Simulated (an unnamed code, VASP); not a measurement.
# HfO2: VASP beside the unnamed code, part 2 of 2

Wanted: the spread between two codes on one cell, functional and k mesh. The structure shown is the end of the unnamed-code relaxation below.

VASP 6.6.1 and the unnamed code.

So far: Starting point; the unnamed code: relaxation, LDA; VASP: single point, LDA, pair 1; Comparison; What the set-up changes.

## (7) VASP: single point, LDA, pair 2

Level of this step: LDA; plane waves and PAW (O, Hf_pv) (VASP).

The same cell, functional (in two slightly different forms) and mesh now go to VASP, with its own data sets.

INCAR reads:

```
SYSTEM = HfO2
PREC = Accurate
ENCUT = 600
EDIFF = 1E-06
NELM = 120
ISMEAR = 0
SIGMA = 0.01
LREAL = .FALSE.
ALGO = Normal
GGA = PW92
NBANDS = 17
LASPH = .TRUE.
LORBIT = 11
LWAVE = .FALSE.
LCHARG = .FALSE.
ISIF = 2
GGA_COMPAT = .FALSE.
EFERMI = MIDGAP
KPAR = 2
```

POSCAR reads:

```
HfO2
1.0
    0.0372954178      2.5131530051      2.5131530051
    2.5131530051      0.0372954178      2.5131530051
    2.5131530051      2.5131530051      0.0372954178
O Hf
2 1
Direct
    0.2488131522      0.2488131522      0.2488131522
    0.7511868478      0.7511868478      0.7511868478
    0.0000000000      0.0000000000      0.0000000000
```

KPOINTS reads:

```
Automatic mesh
0
Gamma
8 8 8
0 0 0
```

PAW data sets: O and Hf_pv (LDA family, release 64).

Run with:

```sh
$ mpirun -np 2 vasp_std
```

Numbers of over 12 decimals in the logs are rounded to 6 here.

What it wrote:

```text
[banner, memory and clock lines left out]
running    2 mpi-ranks, on    1 nodes
[...]
[... a notice as in an earlier step ...]

 LDA part: xc-table for (Slater(with rela. corr.)+PW92), standard interpolation
 POSCAR, INCAR and KPOINTS ok, starting setup
[...]
entering main loop
       N       E                     dE             d eps       ncg     rms          rms(c)
DAV:   1     0.995355746115E+02    0.99536E+02   -0.13924E+04  2210   0.144E+03
DAV:   2    -0.346536594091E+02   -0.13419E+03   -0.13039E+03  2890   0.315E+02
DAV:   3    -0.386637640483E+02   -0.40101E+01   -0.39996E+01  2610   0.495E+01
DAV:   4    -0.386867097390E+02   -0.22946E-01   -0.22938E-01  2856   0.405E+00
[...]
DAV:  10    -0.330860313086E+02    0.33656E-03   -0.22345E-03  2776   0.368E-01    0.700E-02
DAV:  11    -0.330860245230E+02    0.67857E-05   -0.12362E-04  2627   0.915E-02    0.548E-02
DAV:  12    -0.330860252297E+02   -0.70676E-06   -0.60798E-06  2750   0.195E-02
   1 F= -.33086025E+02 E0= -.33086025E+02  d E =0.000000E+00
```

Hardware: 2 MPI ranks of AMD EPYC 7R43 (Zen 3), shared host.

Parts of OUTCAR (step 7):

```text
  Total       -0.3284578     -0.3284578     -0.3284578     -0.2179867     -0.2179867     -0.2179867
  in kB      -16.9542798    -16.9542798    -16.9542798    -11.2519990    -11.2519990    -11.2519990
  external PRESSURE =     -16.9542798 kB  Pullay stress =       0.0000000 kB

 POSITION                                       TOTAL-FORCE (eV/Angst)
 -----------------------------------------------------------------------------------
      1.25989      1.25989      1.25989         0.007866      0.007866      0.007866
      3.80371      3.80371      3.80371        -0.007866     -0.007866     -0.007866
      0.00000      0.00000      0.00000         0.000000      0.000000      0.000000
 -----------------------------------------------------------------------------------
    total drift:                               -0.000000     -0.000000     -0.000000

  FREE ENERGIE OF THE ION-ELECTRON SYSTEM (eV)
  ---------------------------------------------------
  free  energy   TOTEN  =       -33.0860252297 eV

  energy  without entropy=      -33.0860252297  energy(sigma->0) =      -33.08602523

[... 3 further parts left out ...]
[key lines of the parts left out:]
E-fermi :   6.3437
```

The run ends at a pressure of -1.70 GPa, with forces up to 0.014 eV/Å.

## (8) Differences

What differs besides the data sets and the points named for the pairs above, as far as they apply: the data sets hold 38 valence electrons in the unnamed code (on its PAW soft_1 files) and 22 in VASP. Total energies have different zeros and are not compared.

Compared:

| quantity | unnamed code | VASP | difference |
| --- | --- | --- | --- |
| pressure (GPa) | 2.29 | -1.70 | +3.98 |
| gap on the k mesh (eV) | 3.684 | 3.729 | -0.046 |

The largest component of a force difference here is 8 meV/Å. A gap on the mesh is an upper bound, since the band edges may lie between its points; neither run holds spin-orbit coupling, which can move the band edges of a compound of Hf.

## (9) the unnamed code: relaxation, LDA

This run makes the geometry at which the two programs are then compared. The cell compared in this pair holds 29.35 Å³, against 31.04 Å³ for the pair before.

The structure compared here is the end of the unnamed-code relaxation.

input.yaml reads:

```yaml
crystal:
  lattice:
    - [0.0, 2.4008315998, 2.5336216773]
    - [2.4008315998, 0.0, 2.5336216773]
    - [2.4008315998, 2.4008315998, 0.0]
  atoms:
    - { symbol: O, position: [0.25, 0.25, 0.25] }
    - { symbol: O, position: [0.75, 0.75, 0.75] }
    - { symbol: Hf, position: [0.0, 0.0, 0.0] }
  conventional_axes: [[-1, 1, 1], [1, -1, 1], [1, 1, -1]]
kpoints:
  mp_grid: { grid: [8, 8, 8] }
hamiltonian:
  xc: lda
  pseudopotentials: { kind: paw, paw: { folder: soft_1 }, xc_functional: pbe }
scf:
  occupations: { method: fixed }
output:
  forces: true
  stress: true
  eigenvalues: true
relax:
  adjacent_minimum: "off"
  f_tol: 0.001
  max_steps: 60
  cell: { stress_tol: 0.01, fix: [a, b, gamma] }
```

Run with:

```sh
$ dft run input.yaml --threads 8 --pin off --max-ram 20480MiB --backend cpu --events-out ev --progress --plain --runs-dir out
```

What it wrote:

```text
[...]
Crystal: 3 atoms, lattice volume = 29.208 Å³
Basis set: ecut = 420 eV, 561 PW (Γ)
Bands: 23, of which v1, the nominal top of the filled ones, is band 19 counted from 1 (18 counted from 0)
Symmetry: 16 space group operations
[...]
k-points: 59 of 512
[...]
--- Relaxed structure (6 steps of the walk, 6 accepted, 2 SCFs on fresh bases) ---
[...]
cell:  # Å, volume = 29.3491 Å³
    - [0.0, 2.4008315998, 2.545898]
    - [2.4008315998, 0, 2.545898]
    - [2.4008315998, 2.4008315998, 0]
  atoms:
    - { symbol: O, position: [0.250000, 0.250000, 0.250000] }
    - { symbol: O, position: [0.750000, 0.750000, 0.750000] }
    - { symbol: Hf, position: [0, 0, 0] }
[key lines of the parts left out:]
SCF converged after 6 iterations
Free energy (F): -16593.391570 eV
Fermi energy:    16.808355 eV
P = ⅓ Tr σ = 20.7200 GPa (207.200 kbar)
```

Wall time 5.9 s (8 threads of Arm Neoverse N1, shared host); peak memory 0.37 GiB.

## (10) VASP: single point, LDA, pair 3

The same cell, functional (in two slightly different forms) and mesh now go to VASP, with its own data sets.

INCAR is that of step 7.

POSCAR reads:

```
HfO2
1.0
    0.0000000000      2.4008315998      2.5458982633
    2.4008315998      0.0000000000      2.5458982633
    2.4008315998      2.4008315998      0.0000000000
O Hf
2 1
Direct
    0.2500000000      0.2500000000      0.2500000000
    0.7500000000      0.7500000000      0.7500000000
    0.0000000000      0.0000000000      0.0000000000
```

KPOINTS is that of step 7.

Run with:

```sh
$ mpirun -np 2 vasp_std
```

What it wrote:

```text
[... set-up lines as in an earlier step ...]
 entering main loop
       N       E                     dE             d eps       ncg     rms          rms(c)
DAV:   1     0.987498384602E+02    0.98750E+02   -0.14149E+04  2006   0.146E+03
DAV:   2    -0.347793449545E+02   -0.13353E+03   -0.12978E+03  2565   0.320E+02
DAV:   3    -0.384732946935E+02   -0.36939E+01   -0.36865E+01  2364   0.484E+01
DAV:   4    -0.384928848104E+02   -0.19590E-01   -0.19585E-01  2525   0.383E+00
[...]
DAV:  10    -0.329004383050E+02    0.32458E-03   -0.18926E-03  2390   0.350E-01    0.898E-02
DAV:  11    -0.329004382568E+02    0.48247E-07   -0.10982E-04  2481   0.883E-02    0.403E-02
DAV:  12    -0.329004388102E+02   -0.55343E-06   -0.42246E-06  2440   0.167E-02
   1 F= -.32900439E+02 E0= -.32900439E+02  d E =0.000000E+00
```

Hardware: 2 MPI ranks of AMD EPYC 7R43 (Zen 3), shared host.

OUTCAR, selected parts (step 10):

```text
  Total        4.9249985      4.9249985     -0.8978189      0.0000000      0.0000000      0.0000000
  in kB      268.8575573    268.8575573    -49.0122791      0.0000000      0.0000000      0.0000000
  external PRESSURE =     162.9009452 kB  Pullay stress =       0.0000000 kB

 POSITION                                       TOTAL-FORCE (eV/Angst)
 -----------------------------------------------------------------------------------
      1.20042      1.20042      1.27295         0.000000     -0.000000     -0.000000
      3.60125      3.60125      3.81885        -0.000000      0.000000      0.000000
      0.00000      0.00000      0.00000         0.000000      0.000000      0.000000
 -----------------------------------------------------------------------------------
    total drift:                                0.000000      0.000000      0.000000

  FREE ENERGIE OF THE ION-ELECTRON SYSTEM (eV)
  ---------------------------------------------------
  free  energy   TOTEN  =       -32.9004388102 eV

  energy  without entropy=      -32.9004388102  energy(sigma->0) =      -32.90043881

[... 1 part as in an earlier step ...]

[... 2 further parts left out ...]
[key lines of the parts left out:]
E-fermi :   6.8337
```

The run ends at a pressure of 16.29 GPa.

## (11) Differences

What differs besides the data sets and the points named for the pairs above, as far as they apply: the data sets hold 38 valence electrons in the unnamed code (on its PAW soft_1 files) and 22 in VASP. Total energies have different zeros and are not compared.

The two programs side by side:

| quantity | unnamed code | VASP | difference |
| --- | --- | --- | --- |
| pressure (GPa) | 20.72 | 16.29 | +4.43 |
| gap on the k mesh (eV) | 3.065 | 3.096 | -0.032 |

A gap on the mesh is an upper bound, since the band edges may lie between its points; neither run holds spin-orbit coupling, which can move the band edges of a compound of Hf.

## (12) Outcome

| Quantity | Value |
| --- | --- |
| difference in pressure (single point, LDA, pair 1) | 3.4 GPa |
| difference in pressure (single point, LDA, pair 2) | 4.0 GPa |
| r.m.s. force difference (single point, LDA, pair 2) | 6.2 meV/Å |
| difference in gap on the k mesh (single point, LDA, pair 2) | -0.046 eV |
| difference in pressure (single point, LDA, pair 3) | 4.4 GPa |

**Reading.** The difference in pressure is 4.4 GPa (single point, LDA, pair 3), beyond the 1 GPa picked in this series as the mark of a large difference. The data sets hold unlike numbers of valence electrons (38 in the unnamed code and 22 in VASP), so part of the differences may come from the potentials. Single point, LDA, pair 1, VASP with the data sets O and Hf_sv: the difference in pressure goes from 3.4 to 2.4 GPa. What causes the difference of the single point, LDA, pair 2 pair stays open here. What causes the difference of the single point, LDA, pair 3 pair stays open here. 11 further pairs of this series are not shown here. How closely two codes agree says nothing of how well the functional describes the real material.

[Lines on the potential files, build, host, timing and source positions are cut from VASP's logs without a mark.]

[Logs are printed without paths, hosts, clocks, repeated set-up lines and the standing remarks that a program may print on its own settings, such as how far it seeks lower states.]

[Hosts, paths, dates, database ids (printed as entryN), source tags and the programs' standing remarks are cut or masked in the printed files.]

[VASP runs that did not converge can be left out without a line of their own.]
